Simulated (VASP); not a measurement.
# KMgH3 (Cmmm) in VASP: further runs, part 2 of 2

VASP 6.6.1.

## (3) Single point, r2SCAN (strain +0.0750 x Voigt [0, 0, 0, 0, 0, 1])

The input, POSCAR:

```
KMgH3
1.0
    4.0250000000      0.1509375000      0.0000000000
    0.1509375000      4.0250000000      0.0000000000
    0.0000000000      0.0000000000      4.0250000000
K Mg H
1 1 3
Direct
    0.0000000000      0.0000000000      0.0000000000
    0.5000000000      0.5000000000      0.5000000000
    0.0000000000      0.5000000000      0.5000000000
    0.5000000000      0.0000000000      0.5000000000
    0.5000000000      0.5000000000      0.0000000000
```

The input, INCAR.step1:

```
  PREC = Accurate
  ENCUT = 660
  ISMEAR = 0
  SIGMA = 0.05
  LREAL = False
  LASPH = True
  NELM = 120
  NBANDS = 15
  GGA = PE
  ALGO = Normal
  EDIFF = 1E-5
  LWAVE = True
  LCHARG = False
  GGA_COMPAT = False
```

The input, INCAR.step2:

```
  PREC = Accurate
  ENCUT = 660
  EDIFF = 1E-6
  ISMEAR = 0
  SIGMA = 0.05
  LREAL = False
  LASPH = True
  NELM = 120
  ALGO = Normal
  ISIF = 2
  LWAVE = False
  LCHARG = False
  METAGGA = R2SCAN
  LMIXTAU = True
  NBANDS = 15
  ISTART = 1
  GGA_COMPAT = False
```

The input, KPOINTS:

```
Automatic mesh
0
Gamma
  6 6 6
```

Potentials or basis: VASP PAW PBE potentials, release 64 (K_sv, Mg, H).

Command:

```sh
> cat potpaw_PBE.64/K_sv/POTCAR potpaw_PBE.64/Mg/POTCAR potpaw_PBE.64/H/POTCAR > POTCAR
> cp INCAR.step1 INCAR
> mpirun -np 1 vasp_std > vasp.out
> cp INCAR.step2 INCAR
> mpirun -np 1 vasp_std > vasp.out
```

OUTCAR:

```text
PREC = Accurate
   ENCUT = 660
   EDIFF = 1E-6
   ISMEAR = 0
   LREAL = False
   LASPH = True
   NELM = 120
   ISIF = 2
   METAGGA = R2SCAN
   ISTART = 1

 ion  position               nearest neighbor table
   1  0.000  0.000  0.000-   2 3.40   2 3.40   2 3.40   2 3.40   2 3.57   2 3.57   2 3.57   2 3.57

   2  0.500  0.500  0.500-   5 2.01   5 2.01   3 2.01   4 2.01   4 2.01   3 2.01   1 3.40   1 3.40
                             1 3.40   1 3.40   1 3.57   1 3.57   1 3.57   1 3.57
   3  0.000  0.500  0.500-   2 2.01   2 2.01
   4  0.500  0.000  0.500-   2 2.01   2 2.01
   5  0.500  0.500  0.000-   2 2.01   2 2.01

  LATTYP: Found a base centered orthorhombic cell.
 ALAT       =     5.4787517290
 B/A-ratio  =     1.0779220779
 C/A-ratio  =     0.7346563960

  Lattice vectors:

 A1 = (  -0.1509375000,  -4.0250000000,   0.0000000000)
 A2 = (   4.0250000000,   0.1509375000,   0.0000000000)
 A3 = (   0.0000000000,   0.0000000000,   4.0250000000)

Analysis of symmetry for initial positions (statically):
=====================================================================
 Subroutine PRICEL returns:
 Original cell was already a primitive cell.

 Routine SETGRP: Setting up the symmetry group for a
 base centered orthorhombic supercell.

 Subroutine GETGRP returns: Found  8 space group operations
 (whereof  8 operations were pure point group operations)
 out of a pool of  8 trial point group operations.

The static configuration has the point symmetry D_2h.

Analysis of symmetry for dynamics (positions and initial velocities):
=====================================================================
 Subroutine PRICEL returns:
 Original cell was already a primitive cell.

 Routine SETGRP: Setting up the symmetry group for a
 base centered orthorhombic supercell.

 Subroutine GETGRP returns: Found  8 space group operations
 (whereof  8 operations were pure point group operations)
 out of a pool of  8 trial point group operations.

The dynamic configuration has the point symmetry D_2h.

 Subroutine INISYM returns: Found  8 space group operations
 (whereof  8 operations are pure point group operations),
 and found     1 'primitive' translations

----------------------------------------------------------------------------------------

                                     Primitive cell

  volume of cell :      65.1158

  direct lattice vectors                    reciprocal lattice vectors
     4.025000000  0.150937500  0.000000000     0.248797076 -0.009329890  0.000000000
     0.150937500  4.025000000  0.000000000    -0.009329890  0.248797076  0.000000000
     0.000000000  0.000000000  4.025000000     0.000000000  0.000000000  0.248447205

  length of vectors
     4.027829084  4.027829084  4.025000000     0.248971950  0.248971950  0.248447205

  position of ions in fractional coordinates (direct lattice)
     0.000000000  0.000000000  0.000000000
     0.500000000  0.500000000  0.500000000
     0.000000000  0.500000000  0.500000000
     0.500000000  0.000000000  0.500000000
     0.500000000  0.500000000  0.000000000

  ion indices of the primitive-cell ions
   primitive index   ion index
                 1           1
                 2           2
                 3           3
                 4           4
[... 59 lines left out ...]
   dimension x,y,z NGXF=    72 NGYF=   72 NGZF=   72
   ions per type =               1   1   3
   NGX,Y,Z   is equivalent  to a cutoff of  14.86, 14.86, 14.87 a.u.
   NGXF,Y,Z  is equivalent  to a cutoff of  29.72, 29.72, 29.74 a.u.
 SYSTEM =  unknown system
   PREC   = accura    normal or accurate (medium, high low for compatibility)
   ISTART =      1    job   : 0-new  1-cont  2-samecut
   ICHARG =      0    charge: 1-file 2-atom 10-const
   ISPIN  =      1    spin polarized calculation?
   LNONCOLLINEAR =      F non collinear calculations
   LSORBIT =      F    spin-orbit coupling
   LASPH  =      T    aspherical Exc in radial PAW
   ENCUT  =  660.0 eV  48.51 Ry    6.96 a.u.   8.44  8.44  8.43*2*pi/ulx,y,z
   NELM   =    120;   NELMIN=  2; NELMDL=  0     # of ELM steps
   EDIFF  = 0.1E-05   stopping-criterion for ELM
   LREAL  =      F    real-space projection
   EDIFFG = 0.1E-04   stopping-criterion for IOM
   NSW    =      0    number of steps for IOM
   IBRION =     -1    ionic relax: 0-MD 1-quasi-New 2-CG
   NFREE  =      0    steps in history (QN), initial steepest desc. (CG)
   ISIF   =      2    stress and relaxation
   ISYM   =      2    0-nonsym 1-usesym 2-fastsym
   POTIM  = 0.5000    time-step for ionic-motion
   TEBEG  =    0.0;   TEEND  =   0.0 temperature during run
   PSTRESS=    0.0 pullay stress
   NELECT =      14.0000    total number of electrons
   NUPDOWN=      -1.0000    fix difference up-down
   EMIN   =  10.00;   EMAX   =-10.00  energy-range for DOS
   EFERMI =   0.00;   METHOD = LEGACY
   ISMEAR =     0;   SIGMA  =   0.05  broadening in eV -4-tet -1-fermi 0-gaus
   EFERMI_NEDOS =   21; number of points for ismear=-14 and -15
   IALGO  =     38    algorithm
   IMIX   =      4    mixing-type and parameters
     AMIX     =   0.40;   BMIX     =  1.00
     AMIX_MAG =   1.60;   BMIX_MAG =  1.00
  volume/ion in A,a.u.               =      13.02        87.88
  Fermi-wavevector in a.u.,A,eV,Ry     =   0.980743  1.853336 13.086864  0.961857
  Thomas-Fermi vector in A             =   2.111697
   LORBIT       =      0    0 simple, 1 ext, 2 COOP (PROOUT), +10 PAW based schemes
   METAGGA = R2SCAN    functional components
   LHFCALC =     F    Hartree Fock is set to
   AEXX    =    0.0000 exact exchange contribution
   IVDW    =     0    specifies the selected vdW correction
   LEPSILON=     F    determine dielectric tensor
   LRPA    =     F    only Hartree local field effects (RPA)
 non-spin polarized calculation
 Gauss-broadening in eV      SIGMA  =   0.05
  energy-cutoff  :      660.00
  volume of cell :       65.12
 maximum number of plane-waves:      2529
 NGX is ok and might be reduce to    36
   NGX = 17   NGY = 17   NGZ = 17

 number of electron      14.0000001 magnetization

 Free energy of the ion-electron system (eV)
  ---------------------------------------------------
  ext. energy  EPLUGINS =         0.00000000
  ---------------------------------------------------
  free energy    TOTEN  =       -22.27832925 eV

  energy without entropy =      -22.27832925  energy(sigma->0) =      -22.27832925

 E-fermi :  -0.2164     XC(G=0):  -8.7085

 val. band max:       -0.5114246925   @ k =   0.0000   0.0000   0.5000
 cond. band min:       2.5049193084   @ k =   0.5000   0.5000   0.5000
 fundamental gap:      3.0163440009
 Fermi energy:        -0.2164326729

 k-point     1 :       0.0000    0.0000    0.0000
  band No.  band energies     occupation
      1     -30.6712      2.00000
      2     -13.3761      2.00000
      3     -13.3650      2.00000
      4     -13.3464      2.00000
      5      -6.0083      2.00000
      6      -0.9986      2.00000
      7      -0.9392      2.00000
      8       5.9297      0.00000
      9       5.9340      0.00000
     10       5.9761      0.00000
     11       8.0736      0.00000
     12       8.3207      0.00000
     13       9.1581      0.00000
     14       9.4870      0.00000
[... 401 lines left out ...]
      2     -13.5396      2.00000
      3     -13.4796      2.00000
      4     -13.3761      2.00000
      5      -3.6470      2.00000
      6      -2.6662      2.00000
      7      -1.9066      2.00000
      8       4.3891      0.00000
      9       4.9637      0.00000
     10       6.3929      0.00000
     11       7.1735      0.00000
     12       8.5021      0.00000
     13       9.3117      0.00000
     14      10.5861      0.00000
     15      11.0604      0.00000

 [... further k-points ...]

------------------------ aborting loop because EDIFF is reached ----------------------------------------

  FORCE on cell =-STRESS in cart. coord.  units (eV):
  Direction    XX          YY          ZZ          XY          YZ          ZX
  --------------------------------------------------------------------------------------
  -------------------------------------------------------------------------------------
  Total       -0.3329971     -0.3329971     -0.3831521     -1.2542512      0.0000000      0.0000000
  in kB       -8.1934066     -8.1934066     -9.4274738    -30.8609017      0.0000000      0.0000000
  external PRESSURE =      -8.6047623 kB  Pullay stress =       0.0000000 kB

 VOLUME and BASIS-vectors are now :
 -----------------------------------------------------------------------------
  energy-cutoff  :      660.00
  volume of cell :       65.12
      direct lattice vectors                 reciprocal lattice vectors
     4.025000000  0.150937500  0.000000000     0.248797076 -0.009329890  0.000000000
     0.150937500  4.025000000  0.000000000    -0.009329890  0.248797076  0.000000000
     0.000000000  0.000000000  4.025000000     0.000000000  0.000000000  0.248447205

 POSITION                                       TOTAL-FORCE (eV/Angst)
 -----------------------------------------------------------------------------------
      0.00000      0.00000      0.00000         0.000000      0.000000      0.000000
      2.08797      2.08797      2.01250        -0.000000      0.000000      0.000000
      0.07547      2.01250      2.01250         0.000000      0.000000      0.000000
      2.01250      0.07547      2.01250         0.000000      0.000000      0.000000
      2.08797      2.08797      0.00000        -0.000000     -0.000000      0.000000
 -----------------------------------------------------------------------------------
    total drift:                                0.000000     -0.000000     -0.000000

  FREE ENERGIE OF THE ION-ELECTRON SYSTEM (eV)
  ---------------------------------------------------
  free  energy   TOTEN  =       -22.2783292521 eV

  energy  without entropy=      -22.2783292521  energy(sigma->0) =      -22.27832925
```

Wall time 2.2 min (1 thread of AMD EPYC 9R45 (Zen 5), shared host); peak memory 0.24 GiB.

What came out:

```yaml
Free_energy: -22.2783 eV
Pressure: -0.9 GPa
Band_gap_on_the_k_mesh: 3.02 eV (least direct gap 4.85 eV)
```

Stress tensor (GPa, compression positive):
```
-0.82 -3.09  0.00
-3.09 -0.82  0.00
 0.00  0.00 -0.94
```

Caveat: the cell differs from its parent crystal (strain +0.0750 x Voigt [0, 0, 0, 0, 0, 1]); the PAW data sets were made with another functional, which shifts forces and pressure a little. A k mesh can miss the band edges.

## (4) Single point, r2SCAN (strain -0.0500 x Voigt [0, 0, 0, 0, 0, 1])

Edit POSCAR of step 3 so:

```diff
@@ -2,4 +2,4 @@
 1.0
-    4.0250000000      0.1509375000      0.0000000000
-    0.1509375000      4.0250000000      0.0000000000
+    4.0250000000     -0.1006250000      0.0000000000
+   -0.1006250000      4.0250000000      0.0000000000
     0.0000000000      0.0000000000      4.0250000000
```

The input, INCAR.step1:

```
SYSTEM = KMgH3
ALGO = Normal
EDIFF = 1E-5
ENCUT = 660
GGA = PE
GGA_COMPAT = .FALSE.
ISMEAR = 0
LASPH = .TRUE.
LCHARG = .FALSE.
LREAL = .FALSE.
LWAVE = .TRUE.
NBANDS = 15
NELM = 120
PREC = Accurate
SIGMA = 0.05
```

The input, INCAR.step2:

```
SYSTEM = KMgH3
ALGO = Normal
EDIFF = 1E-6
ENCUT = 660
GGA_COMPAT = .FALSE.
ISIF = 2
ISMEAR = 0
ISTART = 1
LASPH = .TRUE.
LCHARG = .FALSE.
LMIXTAU = .TRUE.
LREAL = .FALSE.
LWAVE = .FALSE.
METAGGA = R2SCAN
NBANDS = 15
NELM = 120
PREC = Accurate
SIGMA = 0.05
```

The input, KPOINTS:

```
k-points
0
G
  6 6 6
  0 0 0
```

Command:

```sh
> cat potpaw_PBE.64/K_sv/POTCAR potpaw_PBE.64/Mg/POTCAR potpaw_PBE.64/H/POTCAR > POTCAR
> cp INCAR.step1 INCAR
> mpirun -np 1 vasp_std > vasp.out
> cp INCAR.step2 INCAR
> mpirun -np 1 vasp_std > vasp.out
```

Run time: 2.1 min. Hardware: 1 thread of AMD EPYC 9R45 (Zen 5), shared host; peak memory 0.24 GiB.

It converged, with:

```
Free energy            : -22.3042 eV
Pressure               : -0.9 GPa
Band gap on the k mesh : 3.05 eV (least direct gap 4.96 eV)
```

Stress tensor (GPa, compression positive):
```
-0.91  2.05  0.00
 2.05 -0.91  0.00
 0.00  0.00 -0.97
```

Levels at points of the mesh, in eV from the valence-band top:
| k point | band 4 | band 5 | band 6 | band 7 | band 8 | band 9 | band 10 | band 11 |
| --- | --- | --- | --- | --- | --- | --- | --- | --- |
| (0.00, 0.00, 0.00) | -12.82 | -5.47 | -0.45 | -0.43 | 6.46 | 6.46 | 6.49 | 8.72 |
| (0.50, 0.00, 0.00) | -12.81 | -3.81 | -2.71 | -0.02 | 5.95 | 6.03 | 6.61 | 8.32 |
| (0.50, 0.50, 0.00) | -12.79 | -2.84 | -2.11 | -1.75 | 4.25 | 6.91 | 7.55 | 7.67 |
| (0.00, 0.00, 0.50) | -12.80 | -3.81 | -2.72 | 0.00 | 5.91 | 6.18 | 6.53 | 8.24 |
| (0.50, 0.00, 0.50) | -12.79 | -2.83 | -1.93 | -1.93 | 4.26 | 6.73 | 7.62 | 7.80 |
| (0.50, 0.50, 0.50) | -12.95 | -2.24 | -2.09 | -1.91 | 3.05 | 6.09 | 6.34 | 6.57 |

Caveat: the cell differs from its parent crystal (strain -0.0500 x Voigt [0, 0, 0, 0, 0, 1]); the PAW data sets were made with another functional, which shifts forces and pressure a little. A k mesh can miss the band edges.

## (5) Overview

```tsv
cell	gap on the mesh (eV)	pressure (GPa)
a = 4.030, b = 4.030, c = 4.025 Å, angles 90.0, 90.0, 95.7°, 5 atoms	2.97	-0.8
a = 4.028, b = 4.028, c = 4.025 Å, angles 90.0, 90.0, 85.7°, 5 atoms	3.02	-0.9
a = 4.026, b = 4.026, c = 4.025 Å, angles 90.0, 90.0, 92.9°, 5 atoms	3.05	-0.9
```

Alike in all rows: task single point; level r2SCAN; potentials or basis VASP PAW PBE potentials, release 64 (K_sv, Mg, H); no spin polarisation; k mesh 6 × 6 × 6; cutoff (eV) 660; smearing gaussian 0.05 eV.

Caveats: the PAW data sets were made with another functional, which shifts forces and pressure a little.

Total energies depend on the potentials used, so only differences within one code and one set of settings carry meaning.
